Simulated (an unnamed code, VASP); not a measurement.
# Zn3Co: VASP beside the unnamed code

Wanted: the spread between two codes on one cell, functional and k mesh.

Calculated with the unnamed code; plane waves, with VASP 6.6.1 beside it; single point at LDA.

## Step 1: The starting structure

It takes space group P6_3/mmc (No. 194, hexagonal). Conventional cell: a = 5.232 Å, b = 5.232 Å, c = 4.200 Å, α = 90.00°, β = 90.00°, γ = 120.00°. Nearest to Co lie 12 Zn at 2.56 to 2.62 Å. Zn has 8 Zn at 2.55 to 2.68 Å and 4 Co at 2.56 to 2.62 Å nearest. Farther neighbours are not listed.

Coordinates:

```cif
data_structure
_symmetry_space_group_name_H-M 'P 1'
_symmetry_Int_Tables_number 1
_cell_length_a 5.2324
_cell_length_b 5.2324
_cell_length_c 4.2000
_cell_angle_alpha 90.000
_cell_angle_beta 90.000
_cell_angle_gamma 120.000
_cell_volume 99.58
loop_
_atom_site_label
_atom_site_type_symbol
_atom_site_fract_x
_atom_site_fract_y
_atom_site_fract_z
_atom_site_occupancy
Co1 Co 0.33333 0.66667 0.75000 1
Co2 Co 0.66667 0.33333 0.25000 1
Zn3 Zn 0.17094 0.34188 0.25000 1
Zn4 Zn 0.17094 0.82906 0.25000 1
Zn5 Zn 0.65812 0.82906 0.25000 1
Zn6 Zn 0.82906 0.65812 0.75000 1
Zn7 Zn 0.82906 0.17094 0.75000 1
Zn8 Zn 0.34188 0.17094 0.75000 1
```

## Step 2: VASP: single point, LDA

With cell and atoms fixed, the geometry can't cause a difference; cores, projectors, grids and the points listed under the comparison can.

Lines of VASP's logs that name or quote its potential files are left out.

INCAR reads:

```
SYSTEM = Zn3Co
PREC = Normal
ENCUT = 350
EDIFF = 1E-06
NELM = 150
ISMEAR = 1
SIGMA = 0.05
LREAL = .FALSE.
ALGO = Normal
GGA = CA
NBANDS = 54
ISPIN = 2
MAGMOM = 2 2 0 0 0 0 0 0
LASPH = .TRUE.
LMAXMIX = 4
LORBIT = 11
LWAVE = .TRUE.
LCHARG = .TRUE.
KPAR = 2
AMIX = 0.2
BMIX = 1E-04
AMIX_MAG = 0.8
BMIX_MAG = 1E-04
```

POSCAR reads:

```
Zn3Co
1.0
    5.2323674750      0.0000000000      0.0000000000
   -2.6161837375      4.5313631553      0.0000000000
    0.0000000000      0.0000000000      4.2000468900
Co Co Zn
1 1 6
Direct
    0.3333333333      0.6666666667      0.7500000000
    0.6666666667      0.3333333333      0.2500000000
    0.1709387450      0.3418774900      0.2500000000
    0.1709387450      0.8290612550      0.2500000000
    0.6581225100      0.8290612550      0.2500000000
    0.8290612550      0.6581225100      0.7500000000
    0.8290612550      0.1709387450      0.7500000000
    0.3418774900      0.1709387450      0.7500000000
```

KPOINTS reads:

```
Automatic mesh
0
Gamma
4 4 4
0 0 0
```

PAW data sets: Co, Co and Zn (LDA family, release 64).

Command:

```sh
$ mpirun -np 2 vasp_std
```

Numbers of over 12 decimals in the logs are rounded to 6 here.

Output:

```text
[banner, memory and clock lines left out]
running    2 mpi-ranks, on    1 nodes
 distrk:  each k-point on    1 cores,    2 groups
 distr:  one band on    1 cores,    1 groups

 POSCAR found type information on POSCAR CoCoZn
 POSCAR found :  3 types and       8 ions
 LDA part: xc-table for (Slater(with rela. corr.)+CA(PZ))
 , standard interpolation
 POSCAR, INCAR and KPOINTS ok, starting setup
 FFT: planning ... GRIDC
 FFT: planning ... GRID_SOFT
 FFT: planning ... GRID
 WAVECAR not read
 entering main loop
       N       E                     dE             d eps       ncg     rms          rms(c)
DAV:   1     0.595983417457E+03    0.59598E+03   -0.32569E+04  2592   0.206E+03
DAV:   2     0.320267362405E+02   -0.56396E+03   -0.54529E+03  2598   0.442E+02
DAV:   3    -0.289579480637E+02   -0.60985E+02   -0.59730E+02  2706   0.160E+02
DAV:   4    -0.303816360921E+02   -0.14237E+01   -0.14192E+01  2798   0.287E+01
DAV:   5    -0.303982252013E+02   -0.16589E-01   -0.16582E-01  3686   0.249E+00    0.164E+01
DAV:   6    -0.294340057541E+02    0.96422E+00   -0.77373E+00  2818   0.283E+01    0.117E+01
DAV:   7    -0.284867321253E+02    0.94727E+00   -0.27375E+00  3144   0.238E+01    0.962E+00
DAV:   8    -0.282806407023E+02    0.20609E+00   -0.11413E+00  3044   0.103E+01    0.627E+00
DAV:   9    -0.282785949230E+02    0.20458E-02   -0.52140E-01  2756   0.695E+00    0.192E+00
DAV:  10    -0.282808900044E+02   -0.22951E-02   -0.34419E-01  3074   0.410E+00    0.269E+00
DAV:  11    -0.282455828139E+02    0.35307E-01   -0.19061E-01  3122   0.283E+00    0.521E-01
DAV:  12    -0.282472593371E+02   -0.16765E-02   -0.76900E-03  2894   0.486E-01    0.441E-01
DAV:  13    -0.282477935790E+02   -0.53424E-03   -0.10292E-03  3306   0.249E-01    0.231E-01
DAV:  14    -0.282477619050E+02    0.31674E-04   -0.13729E-03  3328   0.302E-01    0.989E-02
DAV:  15    -0.282477012283E+02    0.60677E-04   -0.28613E-04  2710   0.145E-01    0.403E-02
DAV:  16    -0.282476982371E+02    0.29911E-05   -0.22022E-05  2980   0.299E-02    0.261E-02
DAV:  17    -0.282476976625E+02    0.57470E-06   -0.60428E-06  2194   0.247E-02
   1 F= -.28247698E+02 E0= -.28247383E+02  d E =-.943401E-03  mag=     0.0721
 writing wavefunctions
```

OUTCAR, selected parts (step 2):

```text
ion  position               nearest neighbor table
   1  0.333  0.667  0.750-   4 2.56   4 2.56   5 2.56   5 2.56   3 2.56   3 2.56   6 2.62   8 2.62
                             7 2.62   7 2.62   6 2.62   8 2.62
   2  0.667  0.333  0.250-   7 2.56   7 2.56   8 2.56   8 2.56   6 2.56   6 2.56   3 2.62   5 2.62
                             4 2.62   4 2.62   3 2.62   5 2.62
   3  0.171  0.342  0.250-   4 2.55   5 2.55   1 2.56   1 2.56   8 2.61   7 2.61   7 2.61   8 2.61
                             2 2.62   2 2.62   4 2.68   5 2.68
   4  0.171  0.829  0.250-   5 2.55   3 2.55   1 2.56   1 2.56   6 2.61   6 2.61   8 2.61   8 2.61
                             2 2.62   2 2.62   5 2.68   3 2.68
   5  0.658  0.829  0.250-   4 2.55   3 2.55   1 2.56   1 2.56   6 2.61   6 2.61   7 2.61   7 2.61
                             2 2.62   2 2.62   4 2.68   3 2.68
   6  0.829  0.658  0.750-   7 2.55   8 2.55   2 2.56   2 2.56   5 2.61   4 2.61   4 2.61   5 2.61
                             1 2.62   1 2.62   7 2.68   8 2.68
   7  0.829  0.171  0.750-   8 2.55   6 2.55   2 2.56   2 2.56   3 2.61   3 2.61   5 2.61   5 2.61
                             1 2.62   1 2.62   8 2.68   6 2.68
   8  0.342  0.171  0.750-   7 2.55   6 2.55   2 2.56   2 2.56   3 2.61   3 2.61   4 2.61   4 2.61
                             1 2.62   1 2.62   7 2.68   6 2.68

  LATTYP: Found a hexagonal cell.
 ALAT       =     5.2323674750
 C/A-ratio  =     0.8027048769

 Subroutine GETGRP returns: Found 12 space group operations
 (whereof  6 operations were pure point group operations)

The static configuration has the point symmetry C_3v.
 The point group associated with its full space group is D_3h.

 Found     12 irreducible k-points:

   k-points           NKPTS =     12   k-points in BZ     NKDIM =     12   number of bands    NBANDS=     54

   dimension x,y,z NGX =    24 NGY =   24 NGZ =   20
   dimension x,y,z NGXF=    48 NGYF=   48 NGZF=   40

   ENCUT  =  350.0 eV  25.72 Ry    5.07 a.u.   7.98  7.98  6.41*2*pi/ulx,y,z

   NELECT =      90.0000    total number of electrons

 k-points in reciprocal lattice and weights: Automatic mesh
   0.00000000  0.00000000  0.00000000       0.016
   0.25000000  0.00000000  0.00000000       0.094
   0.50000000  0.00000000  0.00000000       0.047
   0.25000000  0.25000000  0.00000000       0.094
   0.00000000  0.00000000  0.25000000       0.031
   0.25000000  0.00000000  0.25000000       0.188
   0.50000000  0.00000000  0.25000000       0.094
   0.25000000  0.25000000  0.25000000       0.188
   0.00000000  0.00000000  0.50000000       0.016
   0.25000000  0.00000000  0.50000000       0.094
   0.50000000  0.00000000  0.50000000       0.047
   0.25000000  0.25000000  0.50000000       0.094

 average (electrostatic) potential at core
       1 -82.5753       2 -82.5752       3 -35.7986       4 -35.7986       5 -35.7986
       6 -35.7985       7 -35.7985       8 -35.7985

 E-fermi :   4.9732

 spin component 1
 k-point     1 :       0.0000    0.0000    0.0000
  band No.  band energies     occupation
    ...
     41       3.9409      1.00000
     42       3.9409      1.00000
     43       4.5035      1.00000
     44       4.5035      1.00000
     45       4.8221      1.00008
     46       5.2043     -0.00000
     47       5.3510     -0.00000
     48       5.3510     -0.00000
     49       6.9424      0.00000
     50      10.4211      0.00000
    ...

 k-point     2 :       0.2500    0.0000    0.0000
  band No.  band energies     occupation
    ...
     41       4.1272      1.00000
     42       4.1438      1.00000
     43       4.2051      1.00000
     44       4.6005      1.00000
     45       4.7141      1.00000
     46       6.0856      0.00000
     47       6.4146      0.00000
     48       6.7806      0.00000
     49       7.7056      0.00000
     50       8.6266      0.00000
    ...

 k-point     3 :       0.5000    0.0000    0.0000
  band No.  band energies     occupation
    ...
     40       3.7939      1.00000
     41       3.7949      1.00000
     42       4.1445      1.00000
     43       4.2281      1.00000
     44       4.7932      1.00000
     45       5.9172     -0.00000
     46       6.5914      0.00000
     47       6.6684      0.00000
     48       8.1116      0.00000
     49       8.5374      0.00000
    ...

 k-point     4 :       0.2500    0.2500    0.0000
  band No.  band energies     occupation
    ...
     39       3.5237      1.00000
     40       3.6576      1.00000
     41       3.9488      1.00000
     42       4.0657      1.00000
     43       4.2592      1.00000
     44       5.4547     -0.00000
     45       5.7084     -0.00000
     46       5.9536     -0.00000
     47       6.6645      0.00000
     48       7.7282      0.00000
    ...

 k-point     5 :       0.0000    0.0000    0.2500
  band No.  band energies     occupation
    ...
     41       3.9439      1.00000
     42       3.9439      1.00000
     43       4.3212      1.00000
     44       4.3212      1.00000
     45       4.5946      1.00000
     46       5.2457     -0.00000
     47       5.2457     -0.00000
     48       5.2772     -0.00000
     49       8.3943      0.00000
     50       8.3944      0.00000
    ...

 k-point     6 :       0.2500    0.0000    0.2500
  band No.  band energies     occupation
    ...
     41       3.9368      1.00000
     42       3.9475      1.00000
     43       4.2842      1.00000
     44       4.3285      1.00000
     45       4.7397      1.00000
     46       5.3885     -0.00000
     47       5.7940     -0.00000
     48       6.0742      0.00000
     49       7.9537      0.00000
     50       8.1212      0.00000
    ...

  Total       -4.3528197     -4.3528197     -5.3032579      0.0000000      0.0000000      0.0000000
  in kB      -70.0325625    -70.0325625    -85.3241729      0.0000000      0.0000000      0.0000000
  external PRESSURE =     -75.1297660 kB  Pullay stress =       0.0000000 kB

  energy-cutoff  :      350.00
  volume of cell :       99.58
      direct lattice vectors                 reciprocal lattice vectors
     5.232367475  0.000000000  0.000000000     0.191118075  0.110342072  0.000000000
    -2.616183738  4.531363155  0.000000000     0.000000000  0.220684144  0.000000000
     0.000000000  0.000000000  4.200046890     0.000000000  0.000000000  0.238092580

 POSITION                                       TOTAL-FORCE (eV/Angst)
 -----------------------------------------------------------------------------------
     -0.00000      3.02091      3.15004         0.000000     -0.000000     -0.000000
      2.61618      1.51045      1.05001         0.000000     -0.000000     -0.000000
      0.00000      1.54917      1.05001         0.000000      0.059267     -0.000000
     -1.27456      3.75678      1.05001         0.051327     -0.029633     -0.000000
      1.27456      3.75678      1.05001        -0.051327     -0.029633     -0.000000
      2.61618      2.98219      3.15004         0.000000     -0.059306      0.000000
      3.89075      0.77459      3.15004        -0.051361      0.029653     -0.000000
      1.34162      0.77459      3.15004         0.051361      0.029653     -0.000000
 -----------------------------------------------------------------------------------
    total drift:                                0.000000     -0.000000     -0.000000

  FREE ENERGIE OF THE ION-ELECTRON SYSTEM (eV)
  ---------------------------------------------------
  free  energy   TOTEN  =       -28.2476976625 eV

  energy  without entropy=      -28.2467542612  energy(sigma->0) =      -28.24738320

 total charge
# of ion       s       p       d       tot
------------------------------------------
    1        0.379   0.375   7.481   8.235
    2        0.379   0.375   7.481   8.235
    3        0.609   0.578   9.734  10.921
    4        0.609   0.578   9.734  10.921
    5        0.609   0.578   9.734  10.921
    6        0.609   0.578   9.734  10.921
    7        0.609   0.578   9.734  10.921
    8        0.609   0.578   9.734  10.921
--------------------------------------------------
tot          4.412   4.220  73.366  81.998

 magnetization (x)
# of ion       s       p       d       tot
------------------------------------------
    1        0.000   0.001   0.036   0.037
    2        0.000   0.001   0.034   0.035
    3       -0.000  -0.000  -0.000  -0.000
    4       -0.000  -0.000  -0.000  -0.000
    5       -0.000  -0.000  -0.000  -0.000
    6       -0.000  -0.000  -0.000  -0.000
    7       -0.000  -0.000  -0.000  -0.000
    8       -0.000  -0.000  -0.000  -0.000
--------------------------------------------------
tot         -0.001   0.001   0.070   0.070

[... 6 further parts left out ...]
```

The run ends at a pressure of -7.51 GPa, with forces up to 0.059 eV/Å.

(Part 1 of 2 ends here.)

[Lines on the potential files, build, host, timing and source positions are cut from VASP's logs without a mark.]

[Logs are printed without paths, hosts, clocks, repeated set-up lines and the standing remarks that a program may print on its own settings, such as how far it seeks lower states.]

[Hosts, paths, dates, database ids (printed as entryN), source tags and the programs' standing remarks are cut or masked in the printed files.]
